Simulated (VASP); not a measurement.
# AlOs (Pm-3m) in VASP: single point with PBEsol

Aim: the single point of AlOs with PBEsol.

All numbers are computed with VASP 6.6.1; they aren't measurements. Logs are shortened: lines on timing, memory, paths and dates and some standing lists are left out, and cuts for length are marked.

### 1 The cell of the first run

It takes space group Pm-3m (No. 221, cubic). The conventional cell has a = 2.998 Å, b = 2.998 Å, c = 2.998 Å, α = 90.00°, β = 90.00°, γ = 90.00°. Within 3.4 Å of Al (site symmetry m-3m) lie 8 Os at 2.60 Å and 6 Al at 3.00 Å. Os (site symmetry m-3m) has 8 Al at 2.60 Å and 6 Os at 3.00 Å within 3.4 Å.

### 2 Single point, PBEsol

INCAR

```
SYSTEM = AlOs
PREC     = Accurate       ! precision mode
ENCUT    = 600            ! plane-wave cutoff, eV
EDIFF    = 1E-6           ! SCF threshold, eV
ISMEAR   = -1             ! smearing method
SIGMA    = 0.1            ! smearing width, eV
LREAL    = .FALSE.        ! projectors in reciprocal space
LASPH    = .TRUE.         ! aspherical terms in the spheres
NELM     = 120            ! most SCF steps
ALGO     = Normal         ! electronic algorithm
ISIF     = 2              ! what is computed and relaxed
LWAVE    = .FALSE.        ! write WAVECAR
LCHARG   = .FALSE.        ! write CHGCAR
GGA      = PS             ! functional
NBANDS   = 12             ! bands
GGA_COMPAT= .FALSE.
```

KPOINTS

```
regular mesh
0
G
  6 6 6
  0 0 0
```

POSCAR

```
AlOs
1.0
    2.9979120000      0.0000000000      0.0000000000
    0.0000000000      2.9979120000      0.0000000000
    0.0000000000      0.0000000000      2.9979120000
Al Os
1 1
Direct
    0.0000000000      0.0000000000      0.0000000000
    0.5000000000      0.5000000000      0.5000000000
```

Potentials or basis: VASP PAW PBE potentials, release 64 (Al, Os).

Command:

```bash
$ cat potpaw_PBE.64/Al/POTCAR potpaw_PBE.64/Os/POTCAR > POTCAR
$ mpirun -np 1 vasp_std > vasp.out
```

OUTCAR:

```text
SYSTEM = AlOs
   PREC = Accurate
   ENCUT = 600
   EDIFF = 1E-6
   ISMEAR = -1
   LREAL = .FALSE.
   LASPH = .TRUE.
   NELM = 120
   ISIF = 2
   GGA = PS

 ion  position               nearest neighbor table
   1  0.000  0.000  0.000-   2 2.60   2 2.60   2 2.60   2 2.60   2 2.60   2 2.60   2 2.60   2 2.60

   2  0.500  0.500  0.500-   1 2.60   1 2.60   1 2.60   1 2.60   1 2.60   1 2.60   1 2.60   1 2.60

  LATTYP: Found a simple cubic cell.
 ALAT       =     2.9979120000

  Lattice vectors:

 A1 = (   2.9979120000,   0.0000000000,   0.0000000000)
 A2 = (   0.0000000000,   2.9979120000,   0.0000000000)
 A3 = (   0.0000000000,   0.0000000000,   2.9979120000)

Analysis of symmetry for initial positions (statically):
=====================================================================
 Subroutine PRICEL returns:
 Original cell was already a primitive cell.

 Routine SETGRP: Setting up the symmetry group for a
 simple cubic supercell.

 Subroutine GETGRP returns: Found 48 space group operations
 (whereof 48 operations were pure point group operations)
 out of a pool of 48 trial point group operations.

The static configuration has the point symmetry O_h .

Analysis of symmetry for dynamics (positions and initial velocities):
=====================================================================
 Subroutine PRICEL returns:
 Original cell was already a primitive cell.

 Routine SETGRP: Setting up the symmetry group for a
 simple cubic supercell.

 Subroutine GETGRP returns: Found 48 space group operations
 (whereof 48 operations were pure point group operations)
 out of a pool of 48 trial point group operations.

The dynamic configuration has the point symmetry O_h .

 Subroutine INISYM returns: Found 48 space group operations
 (whereof 48 operations are pure point group operations),
 and found     1 'primitive' translations

----------------------------------------------------------------------------------------

                                     Primitive cell

  volume of cell :      26.9437

  direct lattice vectors                    reciprocal lattice vectors
     2.997912000  0.000000000  0.000000000     0.333565495  0.000000000  0.000000000
     0.000000000  2.997912000  0.000000000     0.000000000  0.333565495  0.000000000
     0.000000000  0.000000000  2.997912000     0.000000000  0.000000000  0.333565495

  length of vectors
     2.997912000  2.997912000  2.997912000     0.333565495  0.333565495  0.333565495

  position of ions in fractional coordinates (direct lattice)
     0.000000000  0.000000000  0.000000000
     0.500000000  0.500000000  0.500000000

  ion indices of the primitive-cell ions
   primitive index   ion index
                 1           1
                 2           2

----------------------------------------------------------------------------------------

 KPOINTS: regular mesh

Automatic generation of k-mesh.
 Grid dimensions read from file:
 generate k-points for:    6    6    6

 Generating k-lattice:

  Cartesian coordinates                     Fractional coordinates (reciprocal lattice)
     0.055594249  0.000000000  0.000000000     0.166666667  0.000000000  0.000000000
     0.000000000  0.055594249  0.000000000     0.000000000  0.166666667  0.000000000
     0.000000000  0.000000000  0.055594249     0.000000000  0.000000000  0.166666667

  Length of vectors
     0.055594249  0.055594249  0.055594249

  Shift w.r.t. Gamma in fractional coordinates (k-lattice)
     0.000000000  0.000000000  0.000000000

 Subroutine IBZKPT returns following result:
 ===========================================

 Found     20 irreducible k-points:

 Following reciprocal coordinates:
            Coordinates               Weight
  0.000000  0.000000  0.000000      1.000000
  0.166667  0.000000  0.000000      6.000000
  0.333333  0.000000  0.000000      6.000000
  0.500000  0.000000  0.000000      3.000000
  0.166667  0.166667  0.000000     12.000000
  0.333333  0.166667  0.000000     24.000000
[... 12 lines left out ...]
  0.500000  0.500000  0.333333      6.000000
  0.500000  0.500000  0.500000      1.000000
   k-points           NKPTS =     20   k-points in BZ     NKDIM =     20   number of bands    NBANDS=     12
   number of dos      NEDOS =    301   number of ions     NIONS =      2
   total plane-waves  NPLWV =  13824
   dimension x,y,z NGX =    24 NGY =   24 NGZ =   24
   dimension x,y,z NGXF=    48 NGYF=   48 NGZF=   48
   ions per type =               1   1
   NGX,Y,Z   is equivalent  to a cutoff of  13.31, 13.31, 13.31 a.u.
   NGXF,Y,Z  is equivalent  to a cutoff of  26.62, 26.62, 26.62 a.u.
 SYSTEM =  AlOs
   PREC   = accura    normal or accurate (medium, high low for compatibility)
   ISTART =      0    job   : 0-new  1-cont  2-samecut
   ICHARG =      2    charge: 1-file 2-atom 10-const
   ISPIN  =      1    spin polarized calculation?
   LNONCOLLINEAR =      F non collinear calculations
   LSORBIT =      F    spin-orbit coupling
   LASPH  =      T    aspherical Exc in radial PAW
   ENCUT  =  600.0 eV  44.10 Ry    6.64 a.u.   5.99  5.99  5.99*2*pi/ulx,y,z
   NELM   =    120;   NELMIN=  2; NELMDL= -5     # of ELM steps
   EDIFF  = 0.1E-05   stopping-criterion for ELM
   LREAL  =      F    real-space projection
   EDIFFG = 0.1E-04   stopping-criterion for IOM
   NSW    =      0    number of steps for IOM
   IBRION =     -1    ionic relax: 0-MD 1-quasi-New 2-CG
   NFREE  =      0    steps in history (QN), initial steepest desc. (CG)
   ISIF   =      2    stress and relaxation
   ISYM   =      2    0-nonsym 1-usesym 2-fastsym
   POTIM  = 0.5000    time-step for ionic-motion
   TEBEG  =    0.0;   TEEND  =   0.0 temperature during run
   PSTRESS=    0.0 pullay stress
   NELECT =      11.0000    total number of electrons
   NUPDOWN=      -1.0000    fix difference up-down
   EMIN   =  10.00;   EMAX   =-10.00  energy-range for DOS
   EFERMI =   0.00;   METHOD = LEGACY
   ISMEAR =    -1;   SIGMA  =   0.10  broadening in eV -4-tet -1-fermi 0-gaus
   EFERMI_NEDOS =   21; number of points for ismear=-14 and -15
   IALGO  =     38    algorithm
   IMIX   =      4    mixing-type and parameters
     AMIX     =   0.40;   BMIX     =  1.00
     AMIX_MAG =   1.60;   BMIX_MAG =  1.00
  volume/ion in A,a.u.               =      13.47        90.91
  Fermi-wavevector in a.u.,A,eV,Ry     =   1.214470  2.295016 20.067746  1.474938
  Thomas-Fermi vector in A             =   2.349889
   LORBIT       =      0    0 simple, 1 ext, 2 COOP (PROOUT), +10 PAW based schemes
   GGA     = PS    functional components
   LHFCALC =     F    Hartree Fock is set to
   AEXX    =    0.0000 exact exchange contribution
   IVDW    =     0    specifies the selected vdW correction
   LEPSILON=     F    determine dielectric tensor
   LRPA    =     F    only Hartree local field effects (RPA)
 non-spin polarized calculation
  energy-cutoff  :      600.00
  volume of cell :       26.94
 maximum number of plane-waves:       922
 NGX is ok and might be reduce to    24
   NGX = 11   NGY = 11   NGZ = 11

 number of electron      11.0000001 magnetization

 Free energy of the ion-electron system (eV)
  ---------------------------------------------------
  ext. energy  EPLUGINS =         0.00000000
  ---------------------------------------------------
  free energy    TOTEN  =       -17.13755369 eV

  energy without entropy =      -17.09811103  energy(sigma->0) =      -17.11783236

 E-fermi :   8.8963     XC(G=0): -12.7130

 val. band max:        8.8505171259   @ k =   0.1667   0.1667   0.0000
 cond. band min:       8.9262097782   @ k =   0.3333   0.1667   0.0000
 fundamental gap:      0.0756926523
 Fermi energy:         8.8963206338

 k-point     1 :       0.0000    0.0000    0.0000
  band No.  band energies     occupation
      1      -2.0465      2.00000
      2       4.7286      2.00000
      3       4.7286      2.00000
      4       9.3294      0.02599
      5       9.3294      0.02599
      6       9.3294      0.02598
      7      14.4983      0.00000
      8      14.4983      0.00000
      9      14.4983      0.00000
     10      20.4350      0.00000
     11      20.4350      0.00000
     12      22.0987      0.00000

 k-point     2 :       0.1667    0.0000    0.0000
  band No.  band energies     occupation
      1      -1.4861      2.00000
      2       4.8809      2.00000
      3       4.9287      2.00000
      4       8.5687      1.92718
      5       8.5687      1.92718
      6       9.4115      0.01152
      7      12.7190      0.00000
      8      15.6351      0.00000
      9      15.6351      0.00000
     10      18.9944      0.00000
     11      21.1759      0.00000
     12      24.4095      0.00000

 k-point     3 :       0.3333    0.0000    0.0000
  band No.  band energies     occupation
      1       0.0385      2.00000
      2       4.3921      2.00000
      3       5.3785      2.00000
      4       7.4949      2.00000
      5       7.4949      2.00000
      6       9.5819      0.00211
      7      11.3431      0.00000
      8      16.8628      0.00000
      9      17.8181      0.00000
     10      17.8181      0.00000
     11      21.6258      0.00000
     12      24.1574      0.00000
[... 226 lines left out ...]
 k-point    19 :       0.5000    0.5000    0.3333
  band No.  band energies     occupation
      1       3.2061      2.00000
      2       4.1102      2.00000
      3       4.1102      2.00000
      4       8.3740      1.98928
      5      11.2064      0.00000
      6      11.4523      0.00000
      7      11.4523      0.00000
      8      12.2392      0.00000
      9      13.3563      0.00000
     10      18.6852      0.00000
     11      19.7461      0.00000
     12      19.7461      0.00000

 k-point    20 :       0.5000    0.5000    0.5000
  band No.  band energies     occupation
      1       3.6533      2.00000
      2       3.6533      2.00000
      3       3.6533      2.00000
      4      11.1207      0.00000
      5      11.2393      0.00000
      6      11.2393      0.00000
      7      12.4051      0.00000
      8      12.4051      0.00000
      9      12.4051      0.00000
     10      17.5015      0.00000
     11      18.7223      0.00000
     12      18.7223      0.00000

------------------------ aborting loop because EDIFF is reached ----------------------------------------

  FORCE on cell =-STRESS in cart. coord.  units (eV):
  Direction    XX          YY          ZZ          XY          YZ          ZX
  --------------------------------------------------------------------------------------
  -------------------------------------------------------------------------------------
  Total       -0.1537558     -0.1537558     -0.1537558      0.0000000     -0.0000000      0.0000000
  in kB       -9.1429300     -9.1429300     -9.1429300      0.0000000     -0.0000000      0.0000000
  external PRESSURE =      -9.1429300 kB  Pullay stress =       0.0000000 kB

 VOLUME and BASIS-vectors are now :
 -----------------------------------------------------------------------------
  energy-cutoff  :      600.00
  volume of cell :       26.94
      direct lattice vectors                 reciprocal lattice vectors
     2.997912000  0.000000000  0.000000000     0.333565495  0.000000000  0.000000000
     0.000000000  2.997912000  0.000000000     0.000000000  0.333565495  0.000000000
     0.000000000  0.000000000  2.997912000     0.000000000  0.000000000  0.333565495

 POSITION                                       TOTAL-FORCE (eV/Angst)
 -----------------------------------------------------------------------------------
      0.00000      0.00000      0.00000         0.000000      0.000000      0.000000
      1.49896      1.49896      1.49896         0.000000      0.000000      0.000000
 -----------------------------------------------------------------------------------
    total drift:                                0.000000     -0.000000     -0.000000

  FREE ENERGIE OF THE ION-ELECTRON SYSTEM (eV)
  ---------------------------------------------------
  free  energy   TOTEN  =       -17.1375536872 eV

  energy  without entropy=      -17.0981110338  energy(sigma->0) =      -17.11783236
```

Wall time 5.7 s (1 thread of Intel Xeon (Emerald Rapids), shared host); peak memory 0.14 GiB.

Results:

```
Free energy            : -17.1376 eV
Pressure               : -0.9 GPa
Band gap on the k mesh : zero (an odd number of electrons rules out a gap without spin polarisation)
```

Caveat: the PAW data sets were made with another functional, which shifts forces and pressure a little; spin-orbit coupling is left out, which moves the levels of the heavy elements.

The gap in the log of VASP goes by the Fermi energy; the results here count the filled bands.